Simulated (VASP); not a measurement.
# ThS (Fm-3m) in VASP: single point with PBE

Aim: the single point of ThS with PBE.

Program: VASP 6.6.1. These are calculated values, not measurements. Logs are shortened: lines on timing, memory, paths and dates and some standing lists are left out, and cuts for length are marked.

**1. The crystal as given**

Symmetry: Fm-3m, No. 225, cubic system. Conventional cell: a = 5.682 Å, b = 5.682 Å, c = 5.682 Å, α = 90.00°, β = 90.00°, γ = 90.00°. Around Th (site symmetry m-3m) lie 6 S at 2.84 Å. S (site symmetry m-3m) is surrounded by 6 Th at 2.84 Å.

**2. Single point, PBE**

The input, INCAR:

```
ALGO     = Normal         # electronic algorithm
EDIFF    = 1E-6           # SCF threshold, eV
ENCUT    = 520            # plane-wave cutoff, eV
GGA      = PE             # functional
ISIF     = 2              # what is computed and relaxed
ISMEAR   = -1             # smearing method
LASPH    = True           # aspherical terms in the spheres
LCHARG   = False          # write CHGCAR
LREAL    = False          # projectors in reciprocal space
LWAVE    = False          # write WAVECAR
NBANDS   = 16             # bands
NELM     = 100            # most SCF steps
PREC     = Accurate       # precision mode
SIGMA    = 0.05           # smearing width, eV
```

The input, KPOINTS:

```
k-points
0
Gamma
  8 8 8
```

The input, POSCAR:

```
ThS
1.0
    0.0000000000      2.8410000000      2.8410000000
    2.8410000000      0.0000000000      2.8410000000
    2.8410000000      2.8410000000      0.0000000000
Th S
1 1
Direct
    0.0000000000      0.0000000000      0.0000000000
    0.5000000000      0.5000000000      0.5000000000
```

Potentials or basis: VASP PAW PBE potentials, release 64 (Th, S).

The run is started by

```
cat potpaw_PBE.64/Th/POTCAR potpaw_PBE.64/S/POTCAR > POTCAR
mpirun -np 1 vasp_std > vasp.out
```

OUTCAR:

```text
EDIFF = 1E-6
   ENCUT = 520
   GGA = PE
   ISIF = 2
   ISMEAR = -1
   LASPH = True
   LREAL = False
   NELM = 100
   PREC = Accurate

 ion  position               nearest neighbor table
   1  0.000  0.000  0.000-   2 2.84   2 2.84   2 2.84   2 2.84   2 2.84   2 2.84
   2  0.500  0.500  0.500-   1 2.84   1 2.84   1 2.84   1 2.84   1 2.84   1 2.84

  LATTYP: Found a face centered cubic cell.
 ALAT       =     5.6820000000

  Lattice vectors:

 A1 = (   0.0000000000,   2.8410000000,   2.8410000000)
 A2 = (   2.8410000000,   0.0000000000,   2.8410000000)
 A3 = (   2.8410000000,   2.8410000000,   0.0000000000)

Analysis of symmetry for initial positions (statically):
=====================================================================
 Subroutine PRICEL returns:
 Original cell was already a primitive cell.

 Routine SETGRP: Setting up the symmetry group for a
 face centered cubic supercell.

 Subroutine GETGRP returns: Found 48 space group operations
 (whereof 48 operations were pure point group operations)
 out of a pool of 48 trial point group operations.

The static configuration has the point symmetry O_h .

Analysis of symmetry for dynamics (positions and initial velocities):
=====================================================================
 Subroutine PRICEL returns:
 Original cell was already a primitive cell.

 Routine SETGRP: Setting up the symmetry group for a
 face centered cubic supercell.

 Subroutine GETGRP returns: Found 48 space group operations
 (whereof 48 operations were pure point group operations)
 out of a pool of 48 trial point group operations.

The dynamic configuration has the point symmetry O_h .

 Subroutine INISYM returns: Found 48 space group operations
 (whereof 48 operations are pure point group operations),
 and found     1 'primitive' translations

----------------------------------------------------------------------------------------

                                     Primitive cell

  volume of cell :      45.8610

  direct lattice vectors                    reciprocal lattice vectors
     0.000000000  2.841000000  2.841000000    -0.175994368  0.175994368  0.175994368
     2.841000000  0.000000000  2.841000000     0.175994368 -0.175994368  0.175994368
     2.841000000  2.841000000  0.000000000     0.175994368  0.175994368 -0.175994368

  length of vectors
     4.017780731  4.017780731  4.017780731     0.304831188  0.304831188  0.304831188

  position of ions in fractional coordinates (direct lattice)
     0.000000000  0.000000000  0.000000000
     0.500000000  0.500000000  0.500000000

  ion indices of the primitive-cell ions
   primitive index   ion index
                 1           1
                 2           2

----------------------------------------------------------------------------------------

 KPOINTS: k-points

Automatic generation of k-mesh.
 Grid dimensions read from file:
 generate k-points for:    8    8    8

 Generating k-lattice:

  Cartesian coordinates                     Fractional coordinates (reciprocal lattice)
    -0.021999296  0.021999296  0.021999296     0.125000000  0.000000000  0.000000000
     0.021999296 -0.021999296  0.021999296     0.000000000  0.125000000  0.000000000
     0.021999296  0.021999296 -0.021999296     0.000000000  0.000000000  0.125000000

  Length of vectors
     0.038103898  0.038103898  0.038103898

  Shift w.r.t. Gamma in fractional coordinates (k-lattice)
     0.000000000  0.000000000  0.000000000

 Subroutine IBZKPT returns following result:
 ===========================================

 Found     29 irreducible k-points:

 Following reciprocal coordinates:
            Coordinates               Weight
  0.000000  0.000000  0.000000      1.000000
  0.125000  0.000000  0.000000      8.000000
  0.250000  0.000000  0.000000      8.000000
  0.375000  0.000000  0.000000      8.000000
  0.500000  0.000000  0.000000      4.000000
  0.125000  0.125000  0.000000      6.000000
[... 16 lines left out ...]
  0.500000  0.250000  0.125000     48.000000
 -0.375000  0.250000  0.125000     24.000000
 [... further k-points ...]
   k-points           NKPTS =     29   k-points in BZ     NKDIM =     29   number of bands    NBANDS=     16
   number of dos      NEDOS =    301   number of ions     NIONS =      2
   total plane-waves  NPLWV =  27000
   dimension x,y,z NGX =    30 NGY =   30 NGZ =   30
   dimension x,y,z NGXF=    60 NGYF=   60 NGZF=   60
   ions per type =               1   1
   NGX,Y,Z   is equivalent  to a cutoff of  12.41, 12.41, 12.41 a.u.
   NGXF,Y,Z  is equivalent  to a cutoff of  24.83, 24.83, 24.83 a.u.
 SYSTEM =  unknown system
   PREC   = accura    normal or accurate (medium, high low for compatibility)
   ISTART =      0    job   : 0-new  1-cont  2-samecut
   ICHARG =      2    charge: 1-file 2-atom 10-const
   ISPIN  =      1    spin polarized calculation?
   LNONCOLLINEAR =      F non collinear calculations
   LSORBIT =      F    spin-orbit coupling
   LASPH  =      T    aspherical Exc in radial PAW
   ENCUT  =  520.0 eV  38.22 Ry    6.18 a.u.   7.47  7.47  7.47*2*pi/ulx,y,z
   NELM   =    100;   NELMIN=  2; NELMDL= -5     # of ELM steps
   EDIFF  = 0.1E-05   stopping-criterion for ELM
   LREAL  =      F    real-space projection
   EDIFFG = 0.1E-04   stopping-criterion for IOM
   NSW    =      0    number of steps for IOM
   IBRION =     -1    ionic relax: 0-MD 1-quasi-New 2-CG
   NFREE  =      0    steps in history (QN), initial steepest desc. (CG)
   ISIF   =      2    stress and relaxation
   ISYM   =      2    0-nonsym 1-usesym 2-fastsym
   POTIM  = 0.5000    time-step for ionic-motion
   TEBEG  =    0.0;   TEEND  =   0.0 temperature during run
   PSTRESS=    0.0 pullay stress
   NELECT =      18.0000    total number of electrons
   NUPDOWN=      -1.0000    fix difference up-down
   EMIN   =  10.00;   EMAX   =-10.00  energy-range for DOS
   EFERMI =   0.00;   METHOD = LEGACY
   ISMEAR =    -1;   SIGMA  =   0.05  broadening in eV -4-tet -1-fermi 0-gaus
   EFERMI_NEDOS =   21; number of points for ismear=-14 and -15
   IALGO  =     38    algorithm
   IMIX   =      4    mixing-type and parameters
     AMIX     =   0.40;   BMIX     =  1.00
     AMIX_MAG =   1.60;   BMIX_MAG =  1.00
  volume/ion in A,a.u.               =      22.93       154.74
  Fermi-wavevector in a.u.,A,eV,Ry     =   1.198628  2.265079 19.547615  1.436709
  Thomas-Fermi vector in A             =   2.334512
   LORBIT       =      0    0 simple, 1 ext, 2 COOP (PROOUT), +10 PAW based schemes
   GGA     = PE    functional components
   LHFCALC =     F    Hartree Fock is set to
   AEXX    =    0.0000 exact exchange contribution
   IVDW    =     0    specifies the selected vdW correction
   LEPSILON=     F    determine dielectric tensor
   LRPA    =     F    only Hartree local field effects (RPA)
 non-spin polarized calculation
  energy-cutoff  :      520.00
  volume of cell :       45.86
 maximum number of plane-waves:      1254
 NGX is ok and might be reduce to    30
   NGX = 15   NGY = 15   NGZ = 15

 number of electron      18.0000002 magnetization

 Free energy of the ion-electron system (eV)
  ---------------------------------------------------
  ext. energy  EPLUGINS =         0.00000000
  ---------------------------------------------------
  free energy    TOTEN  =       -15.24258813 eV

  energy without entropy =      -15.22652960  energy(sigma->0) =      -15.23455887

 E-fermi :   9.0599     XC(G=0): -11.0301

 val. band max:        9.0588449458   @ k =   0.1250   0.1250   0.0000
 cond. band min:       9.0619559973   @ k =   0.5000   0.1250   0.0000
 fundamental gap:      0.0031110515
 Fermi energy:         9.0599190244

 k-point     1 :       0.0000    0.0000    0.0000
  band No.  band energies     occupation
      1     -30.8517      2.00000
      2      -8.5649      2.00000
      3      -8.5649      2.00000
      4      -8.5649      2.00000
      5      -5.8764      2.00000
      6       4.8898      2.00000
[... 8 lines left out ...]
     15       9.8283      0.00000
     16      11.7038      0.00000

 k-point     2 :       0.1250    0.0000    0.0000
  band No.  band energies     occupation
      1     -30.8423      2.00000
      2      -8.9435      2.00000
      3      -8.5779      2.00000
      4      -8.5779      2.00000
      5      -5.4322      2.00000
      6       4.3109      2.00000
[... 8 lines left out ...]
     15      10.6050      0.00000
     16      11.7116      0.00000

 k-point     3 :       0.2500    0.0000    0.0000
  band No.  band energies     occupation
      1     -30.8196      2.00000
      2      -9.6021      2.00000
      3      -8.6088      2.00000
      4      -8.6088      2.00000
      5      -4.6022      2.00000
      6       3.2374      2.00000
[... 8 lines left out ...]
     15      11.7273      0.00000
     16      11.9332      0.00000

 k-point     4 :       0.3750    0.0000    0.0000
  band No.  band energies     occupation
      1     -30.7967      2.00000
      2     -10.0992      2.00000
      3      -8.6392      2.00000
      4      -8.6392      2.00000
      5      -3.9056      2.00000
      6       2.3574      2.00000
[... 8 lines left out ...]
     15      11.7440      0.00000
     16      12.1858      0.00000
[... 324 lines left out ...]
 k-point    22 :       0.3750    0.2500    0.1250
  band No.  band energies     occupation
      1     -30.8029      2.00000
      2      -9.6603      2.00000
      3      -8.8608      2.00000
      4      -8.6748      2.00000
      5      -4.5603      2.00000
      6       2.9306      2.00000
[... 8 lines left out ...]
     15      11.5936      0.00000
     16      12.2043      0.00000

 k-point    23 :       0.5000    0.2500    0.1250
  band No.  band energies     occupation
      1     -30.7846      2.00000
      2      -9.8891      2.00000
      3      -8.9737      2.00000
      4      -8.7419      2.00000
      5      -4.3457      2.00000
      6       2.8598      2.00000
[... 8 lines left out ...]
     15      11.5221      0.00000
     16      12.3294      0.00000

 k-point    24 :      -0.3750    0.2500    0.1250
  band No.  band energies     occupation
      1     -30.7770      2.00000
      2      -9.9812      2.00000
      3      -8.9971      2.00000
      4      -8.7892      2.00000
      5      -4.2667      2.00000
      6       2.7862      2.00000
[... 8 lines left out ...]
     15      11.5046      0.00000
     16      12.2627      0.00000

 [... further k-points ...]
[... 5 lines left out ...]
  --------------------------------------------------------------------------------------
  -------------------------------------------------------------------------------------
  Total        0.6820132      0.6820132      0.6820132     -0.0000000     -0.0000000      0.0000000
  in kB       23.8264692     23.8264692     23.8264692     -0.0000000     -0.0000000      0.0000000
  external PRESSURE =      23.8264692 kB  Pullay stress =       0.0000000 kB

 VOLUME and BASIS-vectors are now :
 -----------------------------------------------------------------------------
  energy-cutoff  :      520.00
  volume of cell :       45.86
      direct lattice vectors                 reciprocal lattice vectors
     0.000000000  2.841000000  2.841000000    -0.175994368  0.175994368  0.175994368
     2.841000000  0.000000000  2.841000000     0.175994368 -0.175994368  0.175994368
     2.841000000  2.841000000  0.000000000     0.175994368  0.175994368 -0.175994368

 POSITION                                       TOTAL-FORCE (eV/Angst)
 -----------------------------------------------------------------------------------
      0.00000      0.00000      0.00000        -0.000000     -0.000000     -0.000000
      2.84100      2.84100      2.84100         0.000000      0.000000      0.000000
 -----------------------------------------------------------------------------------
    total drift:                               -0.000000      0.000000      0.000000

  FREE ENERGIE OF THE ION-ELECTRON SYSTEM (eV)
  ---------------------------------------------------
  free  energy   TOTEN  =       -15.2425881325 eV

  energy  without entropy=      -15.2265296022  energy(sigma->0) =      -15.23455887
```

It took 15 s on 1 thread of AMD EPYC 9R45 (Zen 5), shared host; peak memory 0.16 GiB.

Results:

```
Free energy            : -15.2426 eV
Pressure               : 2.4 GPa
Band gap on the k mesh : none (metal or under the smearing width)
```

Levels at points of the mesh, in eV from the Fermi level:
```csv
k point,band 7,band 8,band 9,band 10,band 11,band 12
"(0.00, 0.00, 0.00)",-4.17,-4.17,-0.56,-0.56,-0.56,0.67
"(0.50, 0.00, 0.00)",-5.74,-5.74,0.51,1.17,1.17,2.09
"(0.50, 0.50, 0.00)",-3.92,-3.83,-2.95,1.64,1.68,2.00
```

Caveat: spin-orbit coupling is left out, which moves the levels of the heavy elements.
